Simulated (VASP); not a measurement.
# TaAl3 (I4/mmm) in VASP: further runs

Runs on TaAl3. Level: r2SCAN. Tasks: single point.

All numbers are computed with VASP 6.6.1; they aren't measurements. Logs are shortened: lines on timing, memory, paths and dates and some standing lists are left out, and cuts for length are marked.

## 1. The cell of the first run

Symmetry: I4/mmm, No. 139, tetragonal system. The conventional cell has a = 3.721 Å, b = 3.721 Å, c = 8.657 Å, α = 90.00°, β = 90.00°, γ = 90.00°. Within 3.5 Å of Ta (site symmetry 4/mmm) lie 12 Al at 2.63 to 2.85 Å. Within 3.5 Å of Al (site symmetry 4/mmm) lie 4 Ta at 2.63 Å and 8 Al at 2.85 Å. Within 3.5 Å of Al (site symmetry -4m2) lie 8 Al at 2.63 to 2.85 Å and 4 Ta at 2.85 Å.

## 2. Single point, r2SCAN (biaxial strain in the a-b plane: -3.0 %)

POSCAR reads:

```
TaAl3
1.0
    3.7209567657      0.0000000000      0.0000000000
    0.0000000000      3.7209567657      0.0000000000
    0.0000000000      0.0000000000      8.6572527641
Ta Al
2 6
Direct
    0.5000000000      0.5000000000      0.0000000000
    0.0000000000      0.0000000000      0.5000000000
    0.0000000000      0.0000000000      0.0000000000
    0.0000000000      0.5000000000      0.2500000000
    0.5000000000      0.0000000000      0.2500000000
    0.5000000000      0.5000000000      0.5000000000
    0.5000000000      0.0000000000      0.7500000000
    0.0000000000      0.5000000000      0.7500000000
```

INCAR.step1 reads:

```
PREC     = Accurate       # precision mode
ENCUT    = 520            # plane-wave cutoff, eV
ISMEAR   = 0              # smearing method
SIGMA    = 0.1            # smearing width, eV
LREAL    = False          # projectors in reciprocal space
LASPH    = True           # aspherical terms in the spheres
NELM     = 80             # most SCF steps
NBANDS   = 30             # bands
GGA      = PE             # functional
ALGO     = Normal         # electronic algorithm
EDIFF    = 1E-4           # SCF threshold, eV
LWAVE    = True           # write WAVECAR
LCHARG   = False          # write CHGCAR
```

INCAR.step2 reads:

```
PREC     = Accurate       # precision mode
ENCUT    = 520            # plane-wave cutoff, eV
EDIFF    = 1E-7           # SCF threshold, eV
ISMEAR   = 0              # smearing method
SIGMA    = 0.1            # smearing width, eV
LREAL    = False          # projectors in reciprocal space
LASPH    = True           # aspherical terms in the spheres
NELM     = 80             # most SCF steps
ALGO     = Normal         # electronic algorithm
ISIF     = 2              # what is computed and relaxed
LWAVE    = False          # write WAVECAR
LCHARG   = False          # write CHGCAR
METAGGA  = R2SCAN         # meta-GGA
LMIXTAU  = True         
NBANDS   = 30             # bands
ISTART   = 1
```

KPOINTS reads:

```
Automatic mesh
0
Gamma
  10 10 4
```

Potentials or basis: VASP PAW PBE potentials, release 64 (Ta_pv, Al).

Launch:

```sh
> cat potpaw_PBE.64/Ta_pv/POTCAR potpaw_PBE.64/Al/POTCAR > POTCAR
> cp INCAR.step1 INCAR
> mpirun -np 1 vasp_std > vasp.out
> cp INCAR.step2 INCAR
> mpirun -np 1 vasp_std > vasp.out
```

OUTCAR:

```text
PREC = Accurate
   ENCUT = 520
   EDIFF = 1E-7
   ISMEAR = 0
   LREAL = False
   LASPH = True
   NELM = 80
   ISIF = 2
   METAGGA = R2SCAN
   ISTART = 1

 ion  position               nearest neighbor table
   1  0.500  0.500  0.000-   3 2.63   3 2.63   3 2.63   3 2.63   8 2.85   4 2.85   5 2.85   7 2.85
                             5 2.85   4 2.85   8 2.85   7 2.85
   2  0.000  0.000  0.500-   6 2.63   6 2.63   6 2.63   6 2.63   8 2.85   4 2.85   5 2.85   8 2.85
                             5 2.85   4 2.85   7 2.85   7 2.85
   3  0.000  0.000  0.000-   1 2.63   1 2.63   1 2.63   1 2.63   8 2.85   4 2.85   4 2.85   8 2.85
                             5 2.85   5 2.85   7 2.85   7 2.85
   4  0.000  0.500  0.250-   5 2.63   5 2.63   5 2.63   5 2.63   6 2.85   2 2.85   3 2.85   2 2.85
                             1 2.85   3 2.85   6 2.85   1 2.85
   5  0.500  0.000  0.250-   4 2.63   4 2.63   4 2.63   4 2.63   6 2.85   1 2.85   2 2.85   6 2.85
                             2 2.85   3 2.85   3 2.85   1 2.85
   6  0.500  0.500  0.500-   2 2.63   2 2.63   2 2.63   2 2.63   8 2.85   4 2.85   5 2.85   7 2.85
                             5 2.85   4 2.85   8 2.85   7 2.85
   7  0.500  0.000  0.750-   8 2.63   8 2.63   8 2.63   8 2.63   1 2.85   1 2.85   6 2.85   2 2.85
                             2 2.85   3 2.85   3 2.85   6 2.85
   8  0.000  0.500  0.750-   7 2.63   7 2.63   7 2.63   7 2.63   1 2.85   2 2.85   3 2.85   2 2.85
                             1 2.85   6 2.85   3 2.85   6 2.85

  LATTYP: Found a simple tetragonal cell.
 ALAT       =     3.7209567657
 C/A-ratio  =     2.3266200897

  Lattice vectors:

 A1 = (   3.7209567657,   0.0000000000,   0.0000000000)
 A2 = (   0.0000000000,   3.7209567657,   0.0000000000)
 A3 = (   0.0000000000,   0.0000000000,   8.6572527641)

Analysis of symmetry for initial positions (statically):
=====================================================================
 Subroutine PRICEL returns following result:

  LATTYP: Found a body centered tetragonal cell.
 ALAT       =     3.7209567657
 C/A-ratio  =     2.3266200897

  Lattice vectors:

 A1 = (   1.8604783828,  -1.8604783828,  -4.3286263821)
 A2 = (  -1.8604783828,   1.8604783828,  -4.3286263821)
 A3 = (   1.8604783828,   1.8604783829,   4.3286263821)

   2 primitive cells build up your supercell.

[... 137 lines left out ...]
   LREAL  =      F    real-space projection
   EDIFFG = 0.1E-05   stopping-criterion for IOM
   NSW    =      0    number of steps for IOM
   IBRION =     -1    ionic relax: 0-MD 1-quasi-New 2-CG
   NFREE  =      0    steps in history (QN), initial steepest desc. (CG)
   ISIF   =      2    stress and relaxation
   ISYM   =      2    0-nonsym 1-usesym 2-fastsym
   POTIM  = 0.5000    time-step for ionic-motion
   TEBEG  =    0.0;   TEEND  =   0.0 temperature during run
   PSTRESS=    0.0 pullay stress
   NELECT =      40.0000    total number of electrons
   NUPDOWN=      -1.0000    fix difference up-down
   EMIN   =  10.00;   EMAX   =-10.00  energy-range for DOS
   EFERMI =   0.00;   METHOD = LEGACY
   ISMEAR =     0;   SIGMA  =   0.10  broadening in eV -4-tet -1-fermi 0-gaus
   EFERMI_NEDOS =   21; number of points for ismear=-14 and -15
   IALGO  =     38    algorithm
   IMIX   =      4    mixing-type and parameters
     AMIX     =   0.40;   BMIX     =  1.00
     AMIX_MAG =   1.60;   BMIX_MAG =  1.00
  volume/ion in A,a.u.               =      14.98       101.11
  Fermi-wavevector in a.u.,A,eV,Ry     =   1.135529  2.145839 17.543719  1.289427
  Thomas-Fermi vector in A             =   2.272234
   LORBIT       =      0    0 simple, 1 ext, 2 COOP (PROOUT), +10 PAW based schemes
   METAGGA = R2SCAN    functional components
   LHFCALC =     F    Hartree Fock is set to
   AEXX    =    0.0000 exact exchange contribution
   IVDW    =     0    specifies the selected vdW correction
   LEPSILON=     F    determine dielectric tensor
   LRPA    =     F    only Hartree local field effects (RPA)
 non-spin polarized calculation
 Gauss-broadening in eV      SIGMA  =   0.10
  energy-cutoff  :      520.00
  volume of cell :      119.86
 maximum number of plane-waves:      3262
 NGX is ok and might be reduce to    28
   NGX = 13   NGY = 13   NGZ = 33

 number of electron      39.9999996 magnetization

 Free energy of the ion-electron system (eV)
  ---------------------------------------------------
  ext. energy  EPLUGINS =         0.00000000
  ---------------------------------------------------
  free energy    TOTEN  =      -140.30025381 eV

  energy without entropy =     -140.29572949  energy(sigma->0) =     -140.29799165

 E-fermi :   8.6022     XC(G=0): -12.1752

 val. band max:        8.5414489975   @ k =   0.1000   0.0000   0.0000
 cond. band min:       8.6156526125   @ k =   0.2000   0.0000   0.0000
 fundamental gap:      0.0742036150
 Fermi energy:         8.6022044420

 k-point     1 :       0.0000    0.0000    0.0000
  band No.  band energies     occupation
      1     -26.7945      2.00000
      2     -26.7945      2.00000
      3     -26.7940      2.00000
      4     -26.7940      2.00000
      5     -26.6622      2.00000
      6     -26.6554      2.00000
[... 781 lines left out ...]
     29      13.6394      0.00000
     30      13.8928      0.00000

 [... further k-points ...]

------------------------ aborting loop because EDIFF is reached ----------------------------------------

  FORCE on cell =-STRESS in cart. coord.  units (eV):
  Direction    XX          YY          ZZ          XY          YZ          ZX
  --------------------------------------------------------------------------------------
  -------------------------------------------------------------------------------------
  Total        8.6443878      8.6443878     -1.7176871      0.0000000      0.0000000      0.0000000
  in kB      115.5461497    115.5461497    -22.9596520      0.0000000      0.0000000      0.0000000
  external PRESSURE =      69.3775491 kB  Pullay stress =       0.0000000 kB

 VOLUME and BASIS-vectors are now :
 -----------------------------------------------------------------------------
  energy-cutoff  :      520.00
  volume of cell :      119.86
      direct lattice vectors                 reciprocal lattice vectors
     3.720956766  0.000000000  0.000000000     0.268748084  0.000000000  0.000000000
     0.000000000  3.720956766  0.000000000     0.000000000  0.268748084  0.000000000
     0.000000000  0.000000000  8.657252764     0.000000000  0.000000000  0.115510085

 POSITION                                       TOTAL-FORCE (eV/Angst)
 -----------------------------------------------------------------------------------
      1.86048      1.86048      0.00000         0.000000      0.000000      0.000000
      0.00000      0.00000      4.32863        -0.000000     -0.000000      0.000000
      0.00000      0.00000      0.00000        -0.000000     -0.000000      0.000000
      0.00000      1.86048      2.16431        -0.000000     -0.000000     -0.000000
      1.86048      0.00000      2.16431        -0.000000     -0.000000      0.000000
      1.86048      1.86048      4.32863        -0.000000     -0.000000      0.000000
      1.86048      0.00000      6.49294        -0.000000     -0.000000     -0.000000
      0.00000      1.86048      6.49294        -0.000000     -0.000000      0.000000
 -----------------------------------------------------------------------------------
    total drift:                               -0.000000      0.000000     -0.000000

  FREE ENERGIE OF THE ION-ELECTRON SYSTEM (eV)
  ---------------------------------------------------
  free  energy   TOTEN  =      -140.3002538104 eV

  energy  without entropy=     -140.2957294850  energy(sigma->0) =     -140.29799165
```

Run time: 13 min. Hardware: 1 thread of Intel Xeon Platinum 8259CL at 2.50GHz (Skylake/Cascade Lake), shared host; peak memory 0.35 GiB.

Results:

```yaml
Free_energy: -140.3003 eV
Pressure: 6.9 GPa
Band_gap_on_the_k_mesh: zero (bands 20 and 21 overlap by 0.59 eV)
```

Levels at points of the mesh, in eV from the Fermi level:
| k point | band 18 | band 19 | band 20 | band 21 | band 22 | band 23 |
| --- | --- | --- | --- | --- | --- | --- |
| (0.00, 0.00, 0.00) | -1.31 | -0.09 | -0.09 | 0.15 | 0.33 | 1.61 |
| (0.50, 0.00, 0.00) | -2.25 | -0.56 | -0.56 | 2.22 | 2.22 | 2.45 |
| (0.50, 0.50, 0.00) | -3.34 | -2.61 | -2.61 | 1.56 | 1.56 | 2.20 |
| (0.00, 0.00, 0.50) | -1.55 | 0.24 | 0.24 | 0.90 | 0.90 | 0.90 |
| (0.50, 0.00, 0.50) | -1.72 | -0.29 | -0.29 | 1.89 | 1.89 | 2.23 |
| (0.50, 0.50, 0.50) | -3.01 | -2.22 | -2.22 | -0.32 | -0.32 | 1.77 |

Caveat: the cell differs from its parent crystal (biaxial strain in the a-b plane: -3.0 %); the stress differs along the axes, from -2 to 12 GPa; the PAW data sets were made with another functional, which shifts forces and pressure a little; spin-orbit coupling is left out, which moves the levels of the heavy elements.

## 3. Single point, r2SCAN (biaxial strain in the a-b plane: -1.5 %, then relaxed in part)

POSCAR, as its differences from that of step 2:

```diff
@@ -2,5 +2,5 @@
 1.0
-    3.7209567657      0.0000000000      0.0000000000
-    0.0000000000      3.7209567657      0.0000000000
-    0.0000000000      0.0000000000      8.6572527641
+    3.7784973342      0.0000000000      0.0000000000
+    0.0000000000      3.7784973342      0.0000000000
+    0.0000000000      0.0000000000      8.5548084935
 Ta Al
```

INCAR.step1 reads:

```
ALGO = Normal
EDIFF = 1E-4
ENCUT = 520
GGA = PE
ISMEAR = 0
LASPH = T
LCHARG = F
LREAL = F
LWAVE = T
NBANDS = 30
NELM = 80
PREC = Accurate
SIGMA = 0.1
```

INCAR.step2 reads:

```
ALGO = Normal
EDIFF = 1E-6
ENCUT = 520
ISIF = 2
ISMEAR = 0
ISTART = 1
LASPH = T
LCHARG = T
LELF = T
LMIXTAU = T
LREAL = F
LVHAR = T
LWAVE = F
METAGGA = R2SCAN
NBANDS = 30
NELM = 80
PREC = Accurate
SIGMA = 0.1
```

KPOINTS reads:

```
k-points
0
Gamma
  10 10 4
```

Potentials or basis: VASP PAW PBE potentials, release 64 (Ta_pv, Al).

Launch:

```sh
> cat potpaw_PBE.64/Ta_pv/POTCAR potpaw_PBE.64/Al/POTCAR > POTCAR
> cp INCAR.step1 INCAR
> mpirun -np 1 vasp_std > vasp.out
> cp INCAR.step2 INCAR
> mpirun -np 1 vasp_std > vasp.out
```

Run time: 12 min. Hardware: 1 thread of Intel Xeon Platinum 8259CL at 2.50GHz (Skylake/Cascade Lake), shared host; peak memory 0.35 GiB.

The run converged. Its results:

```
Free energy            : -140.5068 eV
Pressure               : 3.6 GPa
Band gap on the k mesh : zero (bands 20 and 21 overlap by 0.47 eV)
```

Stress tensor (GPa, compression positive):
```
 5.43  0.00  0.00
 0.00  5.43  0.00
 0.00  0.00 -0.19
```

Levels at points of the mesh, in eV from the Fermi level:
| k point | band 18 | band 19 | band 20 | band 21 | band 22 | band 23 |
| --- | --- | --- | --- | --- | --- | --- |
| (0.00, 0.00, 0.00) | -1.44 | -0.08 | -0.08 | 0.13 | 0.34 | 1.43 |
| (0.50, 0.00, 0.00) | -2.02 | -0.65 | -0.65 | 2.07 | 2.07 | 2.39 |
| (0.50, 0.50, 0.00) | -3.37 | -2.45 | -2.45 | 1.44 | 1.44 | 2.41 |
| (0.00, 0.00, 0.50) | -1.28 | 0.23 | 0.23 | 0.81 | 0.81 | 0.81 |
| (0.50, 0.00, 0.50) | -1.53 | -0.33 | -0.33 | 1.76 | 1.76 | 2.08 |
| (0.50, 0.50, 0.50) | -2.95 | -2.00 | -2.00 | -0.23 | -0.23 | 1.72 |

Caveat: the cell differs from its parent crystal (biaxial strain in the a-b plane: -1.5 %, then relaxed in part); the stress differs along the axes, from -0 to 5 GPa; the PAW data sets were made with another functional, which shifts forces and pressure a little; spin-orbit coupling is left out, which moves the levels of the heavy elements.

[end of part 1 of 2]

The gap in the log of VASP goes by the Fermi energy; the results here count the filled bands.